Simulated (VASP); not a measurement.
A run of VASP 6.6.1 is set up as follows.

The input INCAR:

```
PREC = Accurate
ENCUT = 520
EDIFF = 1E-7
ISMEAR = 0
SIGMA = 0.05
LREAL = F
LASPH = T
NELM = 150
ALGO = Normal
ISIF = 2
LWAVE = F
LCHARG = T
ISPIN = 2
MAGMOM = 2 2 0 0
LORBIT = 11
LMAXMIX = 4
LDAU = T
LDAUTYPE = 2
LDAUL = 2 -1
LDAUU = 6 0
LDAUJ = 0 0
LDAUPRINT = 1
GGA = PE
LELF = T
LVHAR = T
NBANDS = 28
```

File KPOINTS:

```
Automatic mesh
0
Gamma
  7 7 7
```

POSCAR

```
TaN
1.0
    0.0000000000      2.1790013100      2.1790013100
    2.1790013100      0.0000000000      2.1790013100
    4.3580026200      4.3580026200      0.0000000000
Ta N
2 2
Direct
    0.5000000000      0.5000000000      0.2500000000
    0.5000000000      0.5000000000      0.7500000000
    0.0000000000      0.0000000000      0.0000000000
    0.0000000000      0.0000000000      0.5000000000
```

Potentials or basis: VASP PAW PBE potentials, release 64 (Ta_pv, N).

Run with:

```bash
$ cat potpaw_PBE.64/Ta_pv/POTCAR potpaw_PBE.64/N/POTCAR > POTCAR
$ mpirun -np 1 vasp_std > vasp.out
```

Task: Estimate the pressure.

Result: 35.5 GPa.

Task: Estimate the band gap on the k mesh.

Result: None (metal or under the smearing width).

Stress tensor (GPa, compression positive):
```
35.55 -0.30  0.30
-0.30 35.55  0.30
 0.30  0.30 35.55
```

Caveat: the pressure on the cell as given is tens of GPa. Spin-orbit coupling is left out, which matters for the levels of Ta.

Cost: the PBE+U single point behind this (4 atoms in its input) needed 2.1 min of wall time on one MPI rank of Intel Xeon Platinum 8488C (Sapphire Rapids). The host was shared with other jobs.
